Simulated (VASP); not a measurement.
# TiRh (P4/mmm) in VASP: electric field gradients with PBEsol

Aim: the electric field gradients of TiRh with PBEsol.

Program: VASP 6.6.1. These are calculated values, not measurements. Logs are shortened: lines on timing, memory, paths and dates and some standing lists are left out, and cuts for length are marked.

## (1) Starting point

The structure is tetragonal, space group P4/mmm (No. 123). Conventional cell: a = 2.931 Å, b = 2.931 Å, c = 3.366 Å, α = 90.00°, β = 90.00°, γ = 90.00°. Around Ti (site symmetry 4/mmm) lie 8 Rh at 2.67 Å and 4 Ti at 2.93 Å. Rh (site symmetry 4/mmm) has 8 Ti at 2.67 Å and 4 Rh at 2.93 Å as nearest neighbours.

## (2) Electric field gradients, PBEsol

INCAR

```
PREC = Accurate ; ENCUT = 520
EDIFF = 1E-8 ; ISMEAR = -1
SIGMA = 0.15 ; LREAL = False
LASPH = True ; NELM = 100
ALGO = Normal ; ISIF = 2
LWAVE = False ; LCHARG = False
GGA = PS ; LEFG = True
NBANDS = 20
```

KPOINTS

```
Automatic mesh
0
Gamma
  14 14 12
```

POSCAR

```
TiRh
1.0
    2.9314020776      0.0000000000      0.0000000000
    0.0000000000      2.9314020776      0.0000000000
    0.0000000000      0.0000000000      3.3662650925
Ti Rh
1 1
Direct
    0.5000000000      0.5000000000      0.5000000000
    0.0000000000      0.0000000000      0.0000000000
```

Potentials or basis: VASP PAW PBE potentials, release 64 (Ti_sv, Rh_pv).

The run is started by

```
$ cat potpaw_PBE.64/Ti_sv/POTCAR potpaw_PBE.64/Rh_pv/POTCAR > POTCAR
$ mpirun -np 1 vasp_std > vasp.out
```

OUTCAR:

```text
PREC = Accurate
   ENCUT = 520
   EDIFF = 1E-8
   ISMEAR = -1
   LREAL = False
   LASPH = True
   NELM = 100
   ISIF = 2
   GGA = PS

 ion  position               nearest neighbor table
   1  0.500  0.500  0.500-   2 2.67   2 2.67   2 2.67   2 2.67   2 2.67   2 2.67   2 2.67   2 2.67

   2  0.000  0.000  0.000-   1 2.67   1 2.67   1 2.67   1 2.67   1 2.67   1 2.67   1 2.67   1 2.67

  LATTYP: Found a simple tetragonal cell.
 ALAT       =     2.9314020776
 C/A-ratio  =     1.1483464238

  Lattice vectors:

 A1 = (   2.9314020776,   0.0000000000,   0.0000000000)
 A2 = (   0.0000000000,   2.9314020776,   0.0000000000)
 A3 = (   0.0000000000,   0.0000000000,   3.3662650925)

Analysis of symmetry for initial positions (statically):
=====================================================================
 Subroutine PRICEL returns:
 Original cell was already a primitive cell.

 Routine SETGRP: Setting up the symmetry group for a
 simple tetragonal supercell.

 Subroutine GETGRP returns: Found 16 space group operations
 (whereof 16 operations were pure point group operations)
 out of a pool of 16 trial point group operations.

The static configuration has the point symmetry D_4h.

Analysis of symmetry for dynamics (positions and initial velocities):
=====================================================================
 Subroutine PRICEL returns:
 Original cell was already a primitive cell.

 Routine SETGRP: Setting up the symmetry group for a
 simple tetragonal supercell.

 Subroutine GETGRP returns: Found 16 space group operations
 (whereof 16 operations were pure point group operations)
 out of a pool of 16 trial point group operations.

The dynamic configuration has the point symmetry D_4h.

 Subroutine INISYM returns: Found 16 space group operations
 (whereof 16 operations are pure point group operations),
 and found     1 'primitive' translations

----------------------------------------------------------------------------------------

                                     Primitive cell

  volume of cell :      28.9267

  direct lattice vectors                    reciprocal lattice vectors
     2.931402078  0.000000000  0.000000000     0.341133687  0.000000000  0.000000000
     0.000000000  2.931402078  0.000000000     0.000000000  0.341133687  0.000000000
     0.000000000  0.000000000  3.366265092     0.000000000  0.000000000  0.297065137

  length of vectors
     2.931402078  2.931402078  3.366265092     0.341133687  0.341133687  0.297065137

  position of ions in fractional coordinates (direct lattice)
     0.500000000  0.500000000  0.500000000
     0.000000000  0.000000000  0.000000000

  ion indices of the primitive-cell ions
   primitive index   ion index
                 1           1
                 2           2

----------------------------------------------------------------------------------------

 KPOINTS: Automatic mesh

Automatic generation of k-mesh.
 Grid dimensions read from file:
 generate k-points for:   14   14   12

 Generating k-lattice:

  Cartesian coordinates                     Fractional coordinates (reciprocal lattice)
     0.024366692  0.000000000  0.000000000     0.071428571  0.000000000  0.000000000
     0.000000000  0.024366692  0.000000000     0.000000000  0.071428571  0.000000000
     0.000000000  0.000000000  0.024755428     0.000000000  0.000000000  0.083333333

  Length of vectors
     0.024366692  0.024366692  0.024755428

  Shift w.r.t. Gamma in fractional coordinates (k-lattice)
     0.000000000  0.000000000  0.000000000

 Subroutine IBZKPT returns following result:
 ===========================================

 Found    252 irreducible k-points:

 Following reciprocal coordinates:
            Coordinates               Weight
  0.000000  0.000000  0.000000      1.000000
  0.071429  0.000000  0.000000      4.000000
  0.142857  0.000000  0.000000      4.000000
  0.214286  0.000000  0.000000      4.000000
  0.285714  0.000000  0.000000      4.000000
  0.357143  0.000000  0.000000      4.000000
[... 16 lines left out ...]
  0.285714  0.214286  0.000000      8.000000
  0.357143  0.214286  0.000000      8.000000
 [... further k-points ...]
   k-points           NKPTS =    252   k-points in BZ     NKDIM =    252   number of bands    NBANDS=     20
   number of dos      NEDOS =    301   number of ions     NIONS =      2
   total plane-waves  NPLWV =  16128
   dimension x,y,z NGX =    24 NGY =   24 NGZ =   28
   dimension x,y,z NGXF=    48 NGYF=   48 NGZF=   56
   ions per type =               1   1
   NGX,Y,Z   is equivalent  to a cutoff of  13.61, 13.61, 13.83 a.u.
   NGXF,Y,Z  is equivalent  to a cutoff of  27.22, 27.22, 27.66 a.u.
 SYSTEM =  unknown system
   PREC   = accura    normal or accurate (medium, high low for compatibility)
   ISTART =      0    job   : 0-new  1-cont  2-samecut
   ICHARG =      2    charge: 1-file 2-atom 10-const
   ISPIN  =      1    spin polarized calculation?
   LNONCOLLINEAR =      F non collinear calculations
   LSORBIT =      F    spin-orbit coupling
   LASPH  =      T    aspherical Exc in radial PAW
   ENCUT  =  520.0 eV  38.22 Ry    6.18 a.u.   5.45  5.45  6.26*2*pi/ulx,y,z
   NELM   =    100;   NELMIN=  2; NELMDL= -5     # of ELM steps
   EDIFF  = 0.1E-07   stopping-criterion for ELM
   LREAL  =      F    real-space projection
   EDIFFG = 0.1E-06   stopping-criterion for IOM
   NSW    =      0    number of steps for IOM
   IBRION =     -1    ionic relax: 0-MD 1-quasi-New 2-CG
   NFREE  =      0    steps in history (QN), initial steepest desc. (CG)
   ISIF   =      2    stress and relaxation
   ISYM   =      2    0-nonsym 1-usesym 2-fastsym
   POTIM  = 0.5000    time-step for ionic-motion
   TEBEG  =    0.0;   TEEND  =   0.0 temperature during run
   PSTRESS=    0.0 pullay stress
   NELECT =      27.0000    total number of electrons
   NUPDOWN=      -1.0000    fix difference up-down
   EMIN   =  10.00;   EMAX   =-10.00  energy-range for DOS
   EFERMI =   0.00;   METHOD = LEGACY
   ISMEAR =    -1;   SIGMA  =   0.15  broadening in eV -4-tet -1-fermi 0-gaus
   EFERMI_NEDOS =   21; number of points for ismear=-14 and -15
   IALGO  =     38    algorithm
   IMIX   =      4    mixing-type and parameters
     AMIX     =   0.40;   BMIX     =  1.00
     AMIX_MAG =   1.60;   BMIX_MAG =  1.00
  volume/ion in A,a.u.               =      14.46        97.60
  Fermi-wavevector in a.u.,A,eV,Ry     =   1.599913  3.023397 34.827130  2.559722
  Thomas-Fermi vector in A             =   2.697131
   LORBIT       =      0    0 simple, 1 ext, 2 COOP (PROOUT), +10 PAW based schemes
   GGA     = PS    functional components
   LHFCALC =     F    Hartree Fock is set to
   AEXX    =    0.0000 exact exchange contribution
   IVDW    =     0    specifies the selected vdW correction
   LEPSILON=     F    determine dielectric tensor
   LRPA    =     F    only Hartree local field effects (RPA)
 non-spin polarized calculation
  energy-cutoff  :      520.00
  volume of cell :       28.93
 maximum number of plane-waves:       805
 NGX is ok and might be reduce to    24
   NGX = 11   NGY = 11   NGZ = 13

 number of electron      27.0000006 magnetization

 Free energy of the ion-electron system (eV)
  ---------------------------------------------------
  ext. energy  EPLUGINS =         0.00000000
  ---------------------------------------------------
  free energy    TOTEN  =       -18.05048289 eV

  energy without entropy =      -17.89081742  energy(sigma->0) =      -17.97065016

 E-fermi :  10.9841     XC(G=0): -13.2199

 val. band max:       10.9794579306   @ k =   0.1429   0.0714   0.2500
 cond. band min:      10.9857414597   @ k =   0.0714   0.0000   0.1667
 fundamental gap:      0.0062835292
 Fermi energy:        10.9841167881

 k-point     1 :       0.0000    0.0000    0.0000
  band No.  band energies     occupation
      1     -46.1009      2.00000
      2     -35.7350      2.00000
      3     -35.6694      2.00000
      4     -35.6694      2.00000
      5     -22.3967      2.00000
      6     -22.2619      2.00000
[... 12 lines left out ...]
     19      17.2989      0.00000
     20      21.4134      0.00000

 k-point     2 :       0.0714    0.0000    0.0000
  band No.  band energies     occupation
      1     -46.0992      2.00000
      2     -35.7340      2.00000
      3     -35.6772      2.00000
      4     -35.6686      2.00000
      5     -22.3960      2.00000
      6     -22.2801      2.00000
[... 12 lines left out ...]
     19      17.7449      0.00000
     20      20.9352      0.00000

 k-point     3 :       0.1429    0.0000    0.0000
  band No.  band energies     occupation
      1     -46.0943      2.00000
      2     -35.7312      2.00000
      3     -35.6991      2.00000
      4     -35.6664      2.00000
      5     -22.3942      2.00000
      6     -22.3308      2.00000
[... 12 lines left out ...]
     19      18.7868      0.00000
     20      19.7844      0.00000

 k-point     4 :       0.2143    0.0000    0.0000
  band No.  band energies     occupation
      1     -46.0873      2.00000
      2     -35.7305      2.00000
      3     -35.7271      2.00000
      4     -35.6631      2.00000
      5     -22.4035      2.00000
      6     -22.3915      2.00000
[... 12 lines left out ...]
     19      18.3912      0.00000
     20      20.1019      0.00000

 k-point     5 :       0.2857    0.0000    0.0000
  band No.  band energies     occupation
      1     -46.0795      2.00000
      2     -35.7653      2.00000
      3     -35.7226      2.00000
      4     -35.6595      2.00000
      5     -22.4835      2.00000
      6     -22.3885      2.00000
[... 12 lines left out ...]
     19      17.0323      0.00000
     20      21.5562      0.00000
[... 353 lines left out ...]
      6     -22.3756      2.00000
[... 12 lines left out ...]
     19      15.0139      0.00000
     20      25.3746      0.00000

 k-point    22 :       0.2143    0.2143    0.0000
  band No.  band energies     occupation
      1     -46.0729      2.00000
      2     -35.7284      2.00000
      3     -35.7235      2.00000
      4     -35.7198      2.00000
      5     -22.3991      2.00000
      6     -22.3821      2.00000
[... 12 lines left out ...]
     19      19.1033      0.00000
     20      20.9286      0.00000

 k-point    23 :       0.2857    0.2143    0.0000
  band No.  band energies     occupation
      1     -46.0646      2.00000
      2     -35.7618      2.00000
      3     -35.7232      2.00000
      4     -35.7156      2.00000
      5     -22.4654      2.00000
      6     -22.3779      2.00000
[... 12 lines left out ...]
     19      17.9273      0.00000
     20      21.4637      0.00000

 k-point    24 :       0.3571    0.2143    0.0000
  band No.  band energies     occupation
      1     -46.0572      2.00000
      2     -35.7937      2.00000
      3     -35.7209      2.00000
      4     -35.7119      2.00000
      5     -22.5321      2.00000
      6     -22.3719      2.00000
[... 12 lines left out ...]
     19      16.5531      0.00000
     20      22.3679      0.00000

 [... further k-points ...]
[... 5 lines left out ...]
  --------------------------------------------------------------------------------------
  -------------------------------------------------------------------------------------
  Total       -0.0144662     -0.0144662     -0.0088154      0.0000000      0.0000000      0.0000000
  in kB       -0.8012458     -0.8012458     -0.4882624      0.0000000      0.0000000      0.0000000
  external PRESSURE =      -0.6969180 kB  Pullay stress =       0.0000000 kB

 VOLUME and BASIS-vectors are now :
 -----------------------------------------------------------------------------
  energy-cutoff  :      520.00
  volume of cell :       28.93
      direct lattice vectors                 reciprocal lattice vectors
     2.931402078  0.000000000  0.000000000     0.341133687  0.000000000  0.000000000
     0.000000000  2.931402078  0.000000000     0.000000000  0.341133687  0.000000000
     0.000000000  0.000000000  3.366265092     0.000000000  0.000000000  0.297065137

 POSITION                                       TOTAL-FORCE (eV/Angst)
 -----------------------------------------------------------------------------------
      1.46570      1.46570      1.68313         0.000000      0.000000      0.000000
      0.00000      0.00000      0.00000         0.000000      0.000000      0.000000
 -----------------------------------------------------------------------------------
    total drift:                                0.000000      0.000000     -0.000000

  FREE ENERGIE OF THE ION-ELECTRON SYSTEM (eV)
  ---------------------------------------------------
  free  energy   TOTEN  =       -18.0504828939 eV

  energy  without entropy=      -17.8908174240  energy(sigma->0) =      -17.97065016

 Electric field gradients (V/A^2)
---------------------------------------------------------------------
 ion       V_xx      V_yy      V_zz      V_xy      V_xz      V_yz
---------------------------------------------------------------------
   1       2.516     2.516    -5.031     0.000     0.000    -0.000
   2     -20.694   -20.694    41.389     0.000     0.000    -0.000
---------------------------------------------------------------------

 Electric field gradients after diagonalization (V/A^2)
 (convention: |V_zz| > |V_xx| > |V_yy|)
----------------------------------------------------------------------
 ion       V_xx      V_yy      V_zz     asymmetry (V_yy - V_xx)/ V_zz
----------------------------------------------------------------------
   1       2.516     2.516    -5.031       0.000
   2     -20.694   -20.694    41.389       0.000
----------------------------------------------------------------------

           NMR quadrupolar parameters

 Cq : quadrupolar parameter    Cq=e*Q*V_zz/h
 eta: asymmetry parameters     (V_yy - V_xx)/ V_zz
 Q  : nuclear electric quadrupole moment in mb (millibarn)
----------------------------------------------------------------------
 ion       Cq(MHz)       eta       Q (mb)
----------------------------------------------------------------------
   1      -0.012       0.000       1.000
   2       0.100       0.000       1.000
----------------------------------------------------------------------
```

Wall time 1.8 min (1 thread of Intel Xeon Platinum 8259CL at 2.50GHz (Skylake/Cascade Lake), shared host); peak memory 0.26 GiB.

What came out:

| Item | Value |
| --- | --- |
| Free energy | -18.0505 eV |
| Pressure | -0.1 GPa |
| Band gap on the k mesh | none (metal or under the smearing width) |

Electric field gradients, principal values (V/Å²):
```csv
atom,Vxx,Vyy,Vzz
1 Ti,2.516,2.516,-5.031
2 Rh,-20.694,-20.694,41.389
```

Caveat: the PAW data sets were made with another functional, which shifts forces and pressure a little.
